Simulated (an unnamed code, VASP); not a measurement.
# Cross-check of MgS (Fm-3m) between VASP and the unnamed code, part 2 of 2

Wanted: the spread between two codes on one cell, functional and k mesh. The cell is taken from a series of runs on this material, whose earlier steps may have relaxed, scaled, displaced or heated it; both programs get it as it stands.

VASP 6.6.1 and the unnamed code.

So far: The structure; VASP: relaxation of cell and atoms, r2SCAN.

### Step 3. The unnamed code: relaxation of cell and atoms, r2SCAN

Level of this step: the unnamed code beside VASP: Kohn-Sham DFT, plane waves, r2SCAN (unnamed code).

The unnamed code runs on its default PAW (the set named soft_2) files.

The same cell, functional and mesh now go to the unnamed code.

The input, input.yaml:

```yaml
crystal:
  lattice:
    - [0.0, 2.6043976, 2.6043976]
    - [2.6043976, 0.0, 2.6043976]
    - [2.6043976, 2.6043976, 0.0]
  atoms:
    - { symbol: Mg, position: [0.0, 0.0, 0.0] }
    - { symbol: S, position: [0.5, 0.5, 0.5] }
basis:
  ecutwfc: 500
  xc_grid: 2
hamiltonian:
  xc: r2scan
kpoints:
  mp_grid: { grid: [9, 9, 9] }
scf:
  occupations: { method: fixed }
  max_iter: 100
relax:
  f_tol: 0.005
  max_steps: 60
  cell: {}
output:
  forces: true
  stress: true
checkpoint:
  write: "../cell.run"
  compress: false
  write_wavefunctions: false
  write_every: 100000
```

On the command line:

```sh
$ dft run input.yaml --threads 4 --pin off --max-ram 7536MiB --backend cpu --events-out ev --progress --plain --runs-dir out
```

Numbers of over 12 decimals in the logs are rounded to 6 here.

The program printed:

```text
Engine: dft, x86_64-unknown-linux-gnu
Pseudopotentials: kind: paw
Pseudopotential: Mg, paw, valence charge 10, recommended cutoff 500 eV (meta_gga), Mg.paw
Pseudopotential: S, paw, valence charge 6, recommended cutoff 500 eV (meta_gga), S.paw
Functional definition: r2SCAN
  parameter k0 = 0.174
  parameter k1 = 0.065
  parameter a1 = 4.9479
  exchange = r2scan_x(k0 = k0, k1 = k1, a1 = a1)
  correlation = r2scan_c
Crystal: 2 atoms, lattice volume = 35.331 Å³
Basis set: ecut = 500 eV, 893 PW (Γ), exchange–correlation on 54×54×54 points (8 copies of the dense FFT grid, shifted against one another)
Bands: 12, of which v1, the nominal top of the filled ones, is band 8 counted from 1 (7 counted from 0)
Symmetry: 48 space group operations
Space group: Fm-3m (ITA 225), of the structure as read, at distance tolerance 3.3e-5 Å
k-points: 35 of 729
Non-local potential: Mg, projectors of the file, l = 0: 3, l = 1: 2, l = 2: 1
Non-local potential: S, projectors of the file, l = 0: 2, l = 1: 2, l = 2: 2
PAW form: soft (Blöchl's): semilocal exchange-correlation on the pseudo side does not see the compensation charge
PAW frozen core: Mg, regenerated for the run's functional (the file was generated under x = pbe(κ = 0.804, μ = 0.219515), c = pbe(β = 0.066725))
PAW frozen core: S, regenerated for the run's functional (the file was generated under x = pbe(κ = 0.804, μ = 0.219515), c = pbe(β = 0.066725))
PAW one-centre angular grid: Mg, 302 points (default); XC on 224 Gauss nodes
PAW one-centre angular grid: S, 302 points (default); XC on 160 Gauss nodes
Initial density: superposition of atomic densities (neutral atoms: chi_scale 0, normalization atom), corrected by the library's trained network
Initial wavefunctions: pseudopotential atomic-orbital guess
Functional: x = r2scan, c = r2scan; τ floored in thin density (d = 2e-4 eV/Å³)
SCF iter   1: F=—  HF=-2835.529901 eV  |F-HF|=—  |Δ(HF+E_count)|=         —  Δρ=7.02e-3  dr2=6.65e-3  dr2_τ=7.29e-3  ethr=1.77e-3  ⟨swp⟩=4.7  Hψ=2316  notcnv=0  defer=60
preconditioner: auto → none  [insulator: Δε(μ)=3.521 eV  Ē_g=12.594 eV  n_scr=8 (ndim 8)  ℏωp=17.7 eV  f_vac=0.000  ε∞_Penn≈3.0]
SCF iter   2: F=—  HF=-2835.575636 eV  |F-HF|=—  |Δ(HF+E_count)|=   4.57e-2  Δρ=2.89e-3  dr2=2.11e-3  dr2_τ=5.16e-5  ethr=4.16e-5  ⟨swp⟩=2.1  Hψ=1062  notcnv=0  defer=63
SCF iter   3: F=—  HF=-2835.575940 eV  |F-HF|=—  |Δ(HF+E_count)|=   3.04e-4  Δρ=8.42e-4  dr2=2.04e-4  dr2_τ=1.94e-5  ethr=1.32e-5  ⟨swp⟩=2.0  Hψ=616  notcnv=0  defer=65
SCF iter   4: F=—  HF=-2835.575894 eV  |F-HF|=—  |Δ(HF+E_count)|=   4.56e-5  Δρ=1.47e-4  dr2=4.38e-6  dr2_τ=4.92e-7  ethr=1.27e-6  ⟨swp⟩=2.1  Hψ=604  notcnv=0  defer=64
SCF iter   5: F=—  HF=-2835.575897 eV  |F-HF|=—  |Δ(HF+E_count)|=   2.62e-6  Δρ=1.19e-5  dr2=1.64e-8  dr2_τ=3.62e-9  ethr=2.74e-8  ⟨swp⟩=2.5  Hψ=689  notcnv=0
SCF iter   6: F=-2835.575897 eV  HF=-2835.575897 eV  |F-HF|=7.04e-9  |Δ(HF+E_count)|=   2.66e-8  Δρ=4.85e-6  dr2=8.73e-9  dr2_τ=3.81e-10  ethr=1.02e-10  ⟨swp⟩=2.0  Hψ=1382  notcnv=0
SCF 1 converged in 6 iterations: F = -2835.575897 eV  dr2 = 8.73e-9
  greatest PAW one-centre occupation: 1.000 electrons in one spin orbital (limit 2), on the Mg atom at site 0 (counted from 0), in its partial waves of l = 0
relax step   1: F+E_penalty+E_count = -2835.57589672 eV  Δ(F+E_penalty+E_count) = +0.000e0 eV  max|allowed force component| = 3.016e-30 eV/Å  Δτ_max = 0.0000 Å  P = -0.263 GPa  Ω = 35.331 Å³  (6 SCF iters, dr2 threshold 1.00e-7 eV, accepted)
[...]
relax step   2: F+E_penalty+E_count = -2835.57601038 eV  Δ(F+E_penalty+E_count) = -1.137e-4 eV  max|allowed force component| = 6.377e-30 eV/Å  Δτ_max = 0.0000 Å  P = -0.031 GPa  Ω = 35.227 Å³  energy of the carried Pulay correction = +1.879e-5 eV  (4 SCF iters, dr2 threshold 1.72e-7 eV, accepted)
[...]
relax step   3: F+E_penalty+E_count = -2835.57599063 eV  Δ(F+E_penalty+E_count) = +1.975e-5 eV  max|allowed force component| = 4.832e-30 eV/Å  Δτ_max = 0.0000 Å  P = -0.031 GPa  Ω = 35.227 Å³  stress off target by 3.06e-2 GPa  SCF on the basis re-selected at this cell (its energy is not comparable with the rows above)  (4 SCF iters)
basis re-selected at this cell: Δ(F+E_penalty+E_count) = +1.975e-5 eV, ΔP = +0.000 GPa vs the last step (what re-selecting the basis moved, of the pressure what is left beyond the Pulay correction that the steps carried, after the strain that the cell walked since its last selection, with what the two solves' SCF thresholds leave and, on support functions, any second-order correction that the steps lacked; it is no m [...]
SCF converged after 4 iterations
Free energy (F): -2835.575991 eV
Harris-Foulkes:  -2835.575991 eV  (|F-HF|=8.64e-12)
Internal energy: -2835.575991 eV  (E = F + TS)
E sigma→0 (E₀):  -2835.575991 eV
Fermi energy:    6.156474 eV
--- Per-component energies (eV) ---
  E_band       = -349.431338
  E_kinetic    = 184.889729
  E_local      = -1667.282564  (includes V_loc(G=0)·N_el)
  E_nonlocal   = 123.580908
  E_hartree    = 593.993253
  E_xc         = -120.719828
  E_vxc        = -136.248869  (∫ρ·V_xc dr)
  E_paw        = -906.243738  (= ΣΔE_a)
  E_vpaw       = -49.342713  (= ΣTr[D̂ρ^β])
  E_aug_tail   = -0.000001  (compensation charges beyond the density's cutoff)
  E_vtau       = 6.985683  (kinetic-family band-sum trace: ∫τ·v_τ [+ j·A + Jᵃ·Aᵃ] dr)
  E_ewald      = -1043.657773
  E_core_change = -0.135975  (= ΣΔE_core)
  E_smearing   = -0.000000  (= −TS)
  E_closure    = 0.000000  (closes the sum)
  Σ components = -2835.575991   (vs F -2835.575991, Δ=0.00e0)
--- Forces (eV/Å), atoms counted from 1 ---
  atom   1  Mg    -0.00000000     0.00000000    -0.00000000
  atom   2  S      0.00000000    -0.00000000     0.00000000
  max |Σ_I F_I| component: 9.27e-30 eV/Å
--- Stress (GPa, compression-positive) ---
       -0.030588      -0.000000      -0.000000
       -0.000000      -0.030588      -0.000000
       -0.000000      -0.000000      -0.030588
  P = ⅓ Tr σ = -0.0306 GPa (-0.306 kbar)
--- Relaxed structure (2 steps of the walk, 2 accepted, 1 SCFs on fresh bases) ---
  F+E_penalty+E_count = -2835.57599063 eV   max|allowed force component| = 4.832e-30 eV/Å   (the final SCF, on the basis selected at the relaxed cell)
  cell:  # Å, volume = 35.2273 Å³
    - [0, 2.601855, 2.601855]
    - [2.601855, 0, 2.601855]
    - [2.601855, 2.601855, 0]
  atoms:
    - { symbol: Mg, position: [0, 0, 0] }
    - { symbol: S, position: [0.500000, 0.500000, 0.500000] }
```

Wall time 0.87 s (4 threads of Intel Xeon 6975P-C (Granite Rapids), shared host); peak memory 0.35 GiB.

Reading the cycles: dr2 is the Hartree energy of the density residual (eV), the measure of convergence; HF is the Harris–Foulkes estimate of the energy, which meets the free energy F at convergence.

### Step 4. Differences

Known differences besides the potentials themselves: VASP keeps PBE cores, the unnamed code makes them for the functional; fixed occupations in the unnamed code, narrow Gaussian smearing in VASP; the data sets hold 16 valence electrons in the unnamed code (on its default PAW (the set named soft_2) files) and 8 in VASP; the cutoff is 500 eV in the unnamed code and 660 eV in VASP; the unnamed code adds a Pulay correction to the stress that steers its cell, VASP none. Total energies have different zeros and are not compared.

The two programs side by side:

| quantity | unnamed code | VASP | difference |
| --- | --- | --- | --- |
| volume (Å³) | 35.23 | 35.01 | +0.62 % |
| edge a after relaxation, in the typed setting (Å) | 3.680 | 3.672 | +0.21 % |

### Step 5. Outcome

* difference in volume (relaxation of cell and atoms, r2SCAN): 0.62 %

**Reading.** The difference in volume is 0.62 % (relaxation of cell and atoms, r2SCAN), within the 1.2 % picked in this series as the mark of a large difference, as far as the stopping tolerances let one tell. The data sets hold unlike numbers of valence electrons (16 in the unnamed code and 8 in VASP), so part of the differences may come from the potentials. Such differences can come from data sets, numerical settings and the points named under the comparisons, not from the functional's error against experiment.

[Lines on the potential files, build, host, timing and source positions are cut from VASP's logs without a mark.]

[Logs are printed without paths, hosts, clocks, repeated set-up lines and the standing remarks that a program may print on its own settings, such as how far it seeks lower states.]

[Hosts, paths, dates, database ids (printed as entryN), source tags and the programs' standing remarks are cut or masked in the printed files.]

[VASP runs that did not converge can be left out without a line of their own.]
